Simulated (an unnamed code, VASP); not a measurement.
**FeSb: VASP beside the unnamed code**

One calculation is typed for both programs; each brings its own data sets and cutoff. How far apart do they land? The cell is taken from a series of VASP runs on this material, whose earlier steps may have relaxed, scaled or displaced it; both programs get it as it stands.

Calculated with the unnamed code; plane waves, with VASP 6.6.1 beside it; relaxation of cell and atoms at PBEsol, DFT+U.

## Step 1: Set-up

Symmetry: P6_3/mmc, No. 194, hexagonal system. Conventional cell: a = 4.111 Å, b = 4.111 Å, c = 5.737 Å, α = 90.00°, β = 90.00°, γ = 120.00°. Nearest to Sb lie 6 Fe at 2.77 Å. Nearest to Fe lie 6 Sb at 2.77 Å and 2 Fe at 2.87 Å. Farther neighbours are not listed.

Coordinates:

```cif
data_structure
_symmetry_space_group_name_H-M 'P 1'
_symmetry_Int_Tables_number 1
_cell_length_a 4.1111
_cell_length_b 4.1111
_cell_length_c 5.7374
_cell_angle_alpha 90.000
_cell_angle_beta 90.000
_cell_angle_gamma 120.000
_cell_volume 83.98
loop_
_atom_site_label
_atom_site_type_symbol
_atom_site_fract_x
_atom_site_fract_y
_atom_site_fract_z
_atom_site_occupancy
Sb1 Sb 0.66667 0.33333 0.75000 1
Sb2 Sb 0.33333 0.66667 0.25000 1
Fe3 Fe 0.00000 0.00000 0.50000 1
Fe4 Fe 0.00000 0.00000 0.00000 1
```

## Step 2: VASP: relaxation of cell and atoms, PBEsol, DFT+U

The relaxed volume is the usual yardstick between codes: its relative difference is about their pressure difference at one cell divided by the bulk modulus.

Lines of VASP's logs that name or quote its potential files are left out.

INCAR reads:

```
SYSTEM = FeSb
PREC = Accurate
ENCUT = 450
EDIFF = 1E-06
NELM = 100
ISMEAR = 1
SIGMA = 0.15
LREAL = .FALSE.
ALGO = Normal
GGA = PS
NBANDS = 21
ISPIN = 2
MAGMOM = 0 0 3 -3
LDAU = .TRUE.
LDAUTYPE = 2
LDAUL = -1 2
LDAUU = 0 5.3
LDAUJ = 0 0
LDAUPRINT = 1
LASPH = .TRUE.
LMAXMIX = 4
LORBIT = 11
LWAVE = .FALSE.
LCHARG = .FALSE.
KPAR = 4
IBRION = 2
NSW = 50
ISIF = 3
EDIFFG = -0.004
```

POSCAR reads:

```
FeSb
1.0
    4.1110913475      0.0000000000      0.0000000000
   -2.0555456738      3.5603095443      0.0000000000
    0.0000000000      0.0000000000      5.7373569831
Sb Fe
2 2
Direct
    0.6666666667      0.3333333333      0.7500000000
    0.3333333333      0.6666666667      0.2500000000
    0.0000000000      0.0000000000      0.5000000000
    0.0000000000      0.0000000000      0.0000000000
```

KPOINTS reads:

```
Automatic mesh
0
Gamma
10 10 8
0 0 0
```

Potentials, in the order of the species: Sb and Fe (PBE family, release 64).

Launch:

```bash
$ mpirun -np 4 vasp_std
```

Numbers of over 12 decimals in the logs are rounded to 6 here.

The log of the run:

```text
[banner, memory and clock lines left out]
running    4 mpi-ranks, on    1 nodes
 distrk:  each k-point on    1 cores,    4 groups
 distr:  one band on    1 cores,    1 groups

 POSCAR found type information on POSCAR SbFe
 POSCAR found :  2 types and       4 ions
|                                                                             |
|               ----> ADVICE to this user running VASP <----                  |
|                                                                             |
|     You enforced a specific xc type in the INCAR file but a different       |
|     [... a line on the potential file left out ...]
|     I HOPE YOU KNOW WHAT YOU ARE DOING!                                     |
|                                                                             |

 LDA part: xc-table for (Slater+PW92), standard interpolation
 POSCAR, INCAR and KPOINTS ok, starting setup
 FFT: planning ... GRIDC
 FFT: planning ... GRID_SOFT
 FFT: planning ... GRID
 WAVECAR not read
 entering main loop
       N       E                     dE             d eps       ncg     rms          rms(c)
DAV:   1     0.151803899563E+03    0.15180E+03   -0.94597E+03  5888   0.104E+03
DAV:   2    -0.100683623356E+02   -0.16187E+03   -0.15581E+03  5900   0.248E+02
DAV:   3    -0.201436067707E+02   -0.10075E+02   -0.96660E+01  7356   0.783E+01
DAV:   4    -0.204146390020E+02   -0.27103E+00   -0.26983E+00  6998   0.119E+01
DAV:   5    -0.204234121709E+02   -0.87732E-02   -0.87714E-02  8296   0.235E+00    0.211E+01
DAV:   6    -0.202689409947E+02    0.15447E+00   -0.44669E+01  6474   0.150E+02    0.312E+01
DAV:   7    -0.187015162244E+02    0.15674E+01   -0.19081E+01  6486   0.739E+01    0.791E+00
DAV:   8    -0.189151330792E+02   -0.21362E+00   -0.13110E+00  8176   0.105E+01    0.348E+00
DAV:   9    -0.191962326696E+02   -0.28110E+00   -0.94192E-01  8989   0.692E+00    0.184E+00
DAV:  10    -0.193779760269E+02   -0.18174E+00   -0.45951E-01  9047   0.414E+00    0.193E+00
DAV:  11    -0.195174432617E+02   -0.13947E+00   -0.47631E-01  8651   0.930E+00    0.106E+00
DAV:  12    -0.195676962117E+02   -0.50253E-01   -0.14708E-01  9587   0.426E+00    0.628E-01
DAV:  13    -0.195793494409E+02   -0.11653E-01   -0.21646E-02  8925   0.136E+00    0.293E-01
DAV:  14    -0.195790843341E+02    0.26511E-03   -0.33101E-03  8040   0.511E-01    0.224E-01
DAV:  15    -0.195801692274E+02   -0.10849E-02   -0.99909E-03  8441   0.171E+00    0.110E-01
DAV:  16    -0.195803134376E+02   -0.14421E-03   -0.91372E-04  7721   0.354E-01    0.652E-02
DAV:  17    -0.195803415024E+02   -0.28065E-04   -0.29382E-04  8110   0.225E-01    0.204E-02
DAV:  18    -0.195803705430E+02   -0.29041E-04   -0.87791E-05  8984   0.108E-01    0.139E-02
DAV:  19    -0.195803787839E+02   -0.82408E-05   -0.12784E-05  8109   0.399E-02    0.126E-02
DAV:  20    -0.195804003602E+02   -0.21576E-04   -0.11114E-04  9091   0.979E-02    0.139E-02
DAV:  21    -0.195804109024E+02   -0.10542E-04   -0.13427E-04  9346   0.106E-01    0.762E-03
DAV:  22    -0.195804124287E+02   -0.15263E-05   -0.79025E-06  7957   0.220E-02    0.211E-03
DAV:  23    -0.195804125328E+02   -0.10413E-06   -0.34093E-07  3240   0.573E-03
   1 F= -.19580413E+02 E0= -.19580213E+02  d E =-.195804E+02  mag=     0.0000
[...]
2 F= -.19580527E+02 E0= -.19580315E+02  d E =-.114059E-03  mag=    -0.0000
[...]
3 F= -.19580531E+02 E0= -.19580314E+02  d E =-.118250E-03  mag=    -0.0000
[...]
4 F= -.19580534E+02 E0= -.19580319E+02  d E =-.121193E-03  mag=    -0.0000
[...]
5 F= -.19580534E+02 E0= -.19580322E+02  d E =-.121169E-03  mag=    -0.0000
 curvature:  -1.29 expect dE=-0.907E-04 dE for cont linesearch -0.114E-05
 trial: gam= 0.44890 g(F)=  0.109E-46 g(S)=  0.702E-04 ort =-0.128E-04 (trialstep = 0.104E+01)
 search vector abs. value=  0.960E-04
 bond charge predicted
       N       E                     dE             d eps       ncg     rms          rms(c)
DAV:   1    -0.195807133284E+02   -0.17871E-03   -0.59567E-03  6852   0.673E-01    0.920E-02
DAV:   2    -0.195806143603E+02    0.98968E-04   -0.98757E-04  7755   0.585E-01    0.885E-02
DAV:   3    -0.195805942261E+02    0.20134E-04   -0.13360E-04  7666   0.261E-01    0.363E-02
DAV:   4    -0.195805866952E+02    0.75309E-05   -0.32374E-05  8659   0.782E-02    0.170E-02
DAV:   5    -0.195805824881E+02    0.42071E-05   -0.92006E-06  8136   0.302E-02    0.648E-03
DAV:   6    -0.195805826795E+02   -0.19139E-06   -0.14992E-06  3163   0.177E-02
   6 F= -.19580583E+02 E0= -.19580368E+02  d E =-.489779E-04  mag=    -0.0000
 trial-energy change:   -0.000049  1 .order   -0.000046   -0.000067   -0.000025
 step:   1.6473(harm=  1.6473)  dis= 0.00000  next Energy=   -19.580587 (dE=-0.531E-04)
 reached required accuracy - stopping structural energy minimisation
```

From OUTCAR (step 2):

```text
ion  position               nearest neighbor table
   1  0.667  0.333  0.750-   3 2.77   4 2.77   3 2.77   4 2.77   3 2.77   4 2.77   2 3.72   2 3.72
                             2 3.72   2 3.72   2 3.72   2 3.72
   2  0.333  0.667  0.250-   3 2.77   4 2.77   3 2.77   4 2.77   3 2.77   4 2.77   1 3.72   1 3.72
                             1 3.72   1 3.72   1 3.72   1 3.72
   3  0.000  0.000  0.500-   1 2.77   2 2.77   1 2.77   2 2.77   1 2.77   2 2.77   4 2.87   4 2.87

  LATTYP: Found a hexagonal cell.
 ALAT       =     4.1110913475
 C/A-ratio  =     1.3955800293

 Subroutine GETGRP returns: Found 24 space group operations
 (whereof 12 operations were pure point group operations)

The static configuration has the point symmetry D_3d.
 The point group associated with its full space group is D_6h.

 Found     70 irreducible k-points:

   k-points           NKPTS =     70   k-points in BZ     NKDIM =     70   number of bands    NBANDS=     21

   dimension x,y,z NGX =    28 NGY =   28 NGZ =   40
   dimension x,y,z NGXF=    56 NGYF=   56 NGZF=   80

   ENCUT  =  450.0 eV  33.07 Ry    5.75 a.u.   7.11  7.11  9.92*2*pi/ulx,y,z

   NELECT =      26.0000    total number of electrons

 k-points in reciprocal lattice and weights: Automatic mesh
   0.00000000  0.00000000  0.00000000       0.001
   0.10000000  0.00000000  0.00000000       0.007
   0.20000000  0.00000000  0.00000000       0.007
   0.30000000  0.00000000  0.00000000       0.007
   0.40000000  0.00000000  0.00000000       0.007
   0.50000000  0.00000000  0.00000000       0.004
   0.10000000  0.10000000  0.00000000       0.007
   0.20000000  0.10000000  0.00000000       0.015
   0.30000000  0.10000000  0.00000000       0.015
[...]
0.40000000  0.20000000  0.50000000       0.007
   0.30000000  0.30000000  0.50000000       0.007

atom =   3  type =  2  l = 2

 onsite density matrix

spin component  1

  0.9454 -0.0000  0.0000 -0.0032 -0.0000
 -0.0000  0.9443 -0.0000 -0.0000 -0.0032
  0.0000 -0.0000  0.9382 -0.0000  0.0000
 -0.0032 -0.0000 -0.0000  0.9443  0.0000
[...]
0.9454  0.0000  0.0000  0.0032 -0.0000
  0.0000  0.9443  0.0000 -0.0000  0.0032
  0.0000  0.0000  0.9382  0.0000  0.0000
  0.0032 -0.0000  0.0000  0.9443 -0.0000
 -0.0000  0.0032  0.0000 -0.0000  0.9454

 occupancies and eigenvectors

  o =  0.0277  v =  0.7850  0.1508 -0.0000  0.5629  0.2102  0.0000  0.0000  0.0000  0.0000  0.0000      0.0000  0.0000  0.0000  0.0000  0.0000  0.0000  0.0000  0.0000  0.0000  0.0000
  o =  0.0277  v = -0.2102  0.5629 -0.0000 -0.1508  0.7850  0.0000  0.0000  0.0000  0.0000  0.0000      0.0000  0.0000  0.0000  0.0000  0.0000  0.0000  0.0000  0.0000  0.0000  0.0000
  o =  0.0468  v =  0.0000  0.0000  1.0000  0.0000  0.0000  0.0000  0.0000  0.0000  0.0000  0.0000      0.0000  0.0000  0.0000  0.0000  0.0000  0.0000  0.0000  0.0000  0.0000  0.0000
  o =  0.7254  v = -0.5629  0.2103 -0.0000  0.7850 -0.1508  0.0000  0.0000  0.0000  0.0000  0.0000      0.0000  0.0000  0.0000  0.0000  0.0000  0.0000  0.0000  0.0000  0.0000  0.0000
  o =  0.7254  v =  0.1508  0.7850 -0.0000 -0.2103 -0.5629  0.0000  0.0000  0.0000  0.0000  0.0000      0.0000  0.0000  0.0000  0.0000  0.0000  0.0000  0.0000  0.0000  0.0000  0.0000
  o =  0.9382  v =  0.0000  0.0000  0.0000  0.0000  0.0000 -0.0000  0.0000  1.0000  0.0000 -0.0000      0.0000  0.0000  0.0000  0.0000  0.0000  0.0000  0.0000  0.0000  0.0000  0.0000
  o =  0.9416  v =  0.0000  0.0000  0.0000  0.0000  0.0000 -0.6210  0.1982 -0.0000  0.7398 -0.1664      0.0000  0.0000  0.0000  0.0000  0.0000  0.0000  0.0000  0.0000  0.0000  0.0000
  o =  0.9416  v =  0.0000  0.0000  0.0000  0.0000  0.0000 -0.1664 -0.7398  0.0000  0.1982  0.6210      0.0000  0.0000  0.0000  0.0000  0.0000  0.0000  0.0000  0.0000  0.0000  0.0000
  o =  0.9481  v =  0.0000  0.0000  0.0000  0.0000  0.0000 -0.7398 -0.1664 -0.0000 -0.6210 -0.1982      0.0000  0.0000  0.0000  0.0000  0.0000  0.0000  0.0000  0.0000  0.0000  0.0000
  o =  0.9481  v =  0.0000  0.0000  0.0000  0.0000  0.0000  0.1982 -0.6210 -0.0000  0.1664 -0.7398      0.0000  0.0000  0.0000  0.0000  0.0000  0.0000  0.0000  0.0000  0.0000  0.0000

 average (electrostatic) potential at core
       1 -85.4953       2 -85.4953       3 -42.5725       4 -42.5725

 E-fermi :   7.0597

 spin component 1
 k-point     1 :       0.0000    0.0000    0.0000
  band No.  band energies     occupation
    ...
      6       1.6813      1.00000
      7       1.6813      1.00000
      8       2.3053      1.00000
      9       4.5663      1.00000
     10       4.5663      1.00000
     11       7.3018     -0.02242
     12       7.3018     -0.02242
     13       7.9480     -0.00000
     14       7.9480     -0.00000
     15       8.9763     -0.00000
    ...

 k-point     2 :       0.1000    0.0000    0.0000
  band No.  band energies     occupation
    ...
      8       2.3422      1.00000
      9       4.4523      1.00000
     10       4.5676      1.00000
     11       6.1638      1.00000
     12       6.7103      1.00240
     13       7.8144     -0.00000
     14       8.5307     -0.00000
     15       9.0316     -0.00000
     16       9.2643     -0.00000
     17       9.7410     -0.00000
    ...

 k-point     3 :       0.2000    0.0000    0.0000
  band No.  band energies     occupation
    ...
      8       2.4736      1.00000
      9       4.0088      1.00000
     10       4.5696      1.00000
     11       4.7973      1.00000
     12       5.9603      1.00000
     13       7.2528     -0.03490
     14       8.2301     -0.00000
     15       9.2294     -0.00000
     16       9.3902     -0.00000
     17       9.4341     -0.00000
    ...

 k-point     4 :       0.3000    0.0000    0.0000
  band No.  band energies     occupation
    ...
      9       3.1804      1.00000
     10       4.1822      1.00000
     11       4.5670      1.00000
     12       5.3403      1.00000
     13       6.5745      1.00002
     14       7.3778     -0.00531
     15       8.9627     -0.00000
     16       9.1545     -0.00000
     17       9.5514     -0.00000
     18       9.7907     -0.00000
    ...

 k-point     5 :       0.4000    0.0000    0.0000
  band No.  band energies     occupation
    ...
     10       3.8402      1.00000
     11       4.5493      1.00000
     12       4.9369      1.00000
     13       5.7959      1.00000
     14       6.7143      1.00268
     15       8.4251     -0.00000
     16       9.0077     -0.00000
     17       9.5499     -0.00000
     18      10.1246      0.00000
     19      11.1315      0.00000
    ...

 k-point     6 :       0.5000    0.0000    0.0000
  band No.  band energies     occupation
    ...
     10       3.8933      1.00000
     11       4.5266      1.00000
     12       4.8082      1.00000
     13       5.3014      1.00000
     14       6.4600      1.00000
     15       8.2413     -0.00000
     16       8.9619     -0.00000
     17       9.5576     -0.00000
     18      10.2418      0.00000
     19      11.1390      0.00000
    ...

  Total       -0.0132446     -0.0132446      0.0123437      0.0000000      0.0000000     -0.0000000
  in kB       -0.2522767     -0.2522767      0.2351177      0.0000000      0.0000000     -0.0000000
  external PRESSURE =      -0.0898119 kB  Pullay stress =       0.0000000 kB

  energy-cutoff  :      450.00
  volume of cell :       84.11
      direct lattice vectors                 reciprocal lattice vectors
     4.109414032  0.000000000  0.000000000     0.243343696  0.140494549  0.000000000
    -2.054707016  3.558856946 -0.000000000    -0.000000000  0.280989097  0.000000000
     0.000000000 -0.000000000  5.751497266    -0.000000000  0.000000000  0.173867769

 POSITION                                       TOTAL-FORCE (eV/Angst)
 -----------------------------------------------------------------------------------
      2.05471      1.18629      4.31362        -0.000000      0.000000      0.000000
     -0.00000      2.37257      1.43787         0.000000     -0.000000      0.000000
      0.00000     -0.00000      2.87575        -0.000000     -0.000000      0.000000
      0.00000      0.00000     -0.00000        -0.000000     -0.000000      0.000000
 -----------------------------------------------------------------------------------
    total drift:                               -0.000000      0.000000      0.000000

  FREE ENERGIE OF THE ION-ELECTRON SYSTEM (eV)
  ---------------------------------------------------
  free  energy   TOTEN  =       -19.5805826795 eV

  energy  without entropy=      -19.5799389769  energy(sigma->0) =      -19.58036811

 reached required accuracy - stopping structural energy minimisation

 total charge
# of ion       s       p       d       tot
------------------------------------------
    1        1.168   1.241   0.042   2.451
    2        1.168   1.241   0.042   2.451
    3        0.369   0.368   6.247   6.984
    4        0.369   0.368   6.247   6.984
--------------------------------------------------
tot          3.074   3.218  12.578  18.869

 magnetization (x)
# of ion       s       p       d       tot
------------------------------------------
    1        0.000   0.000   0.000   0.000
    2        0.000   0.000   0.000   0.000
    3        0.042   0.027   3.160   3.229
    4       -0.042  -0.027  -3.160  -3.229
--------------------------------------------------
tot         -0.000   0.000  -0.000  -0.000

[... 1 further part left out ...]
```

A U on the itinerant d states of such a compound is hard to justify; it moves the bands at the Fermi level and favours large moments.

(Continued in part 2 of 2.)

[Lines on the potential files, build, host, timing and source positions are cut from VASP's logs without a mark.]

[Logs are printed without paths, hosts, clocks, repeated set-up lines and the standing remarks that a program may print on its own settings, such as how far it seeks lower states.]

[Hosts, paths, dates, database ids (printed as entryN), source tags and the programs' standing remarks are cut or masked in the printed files.]
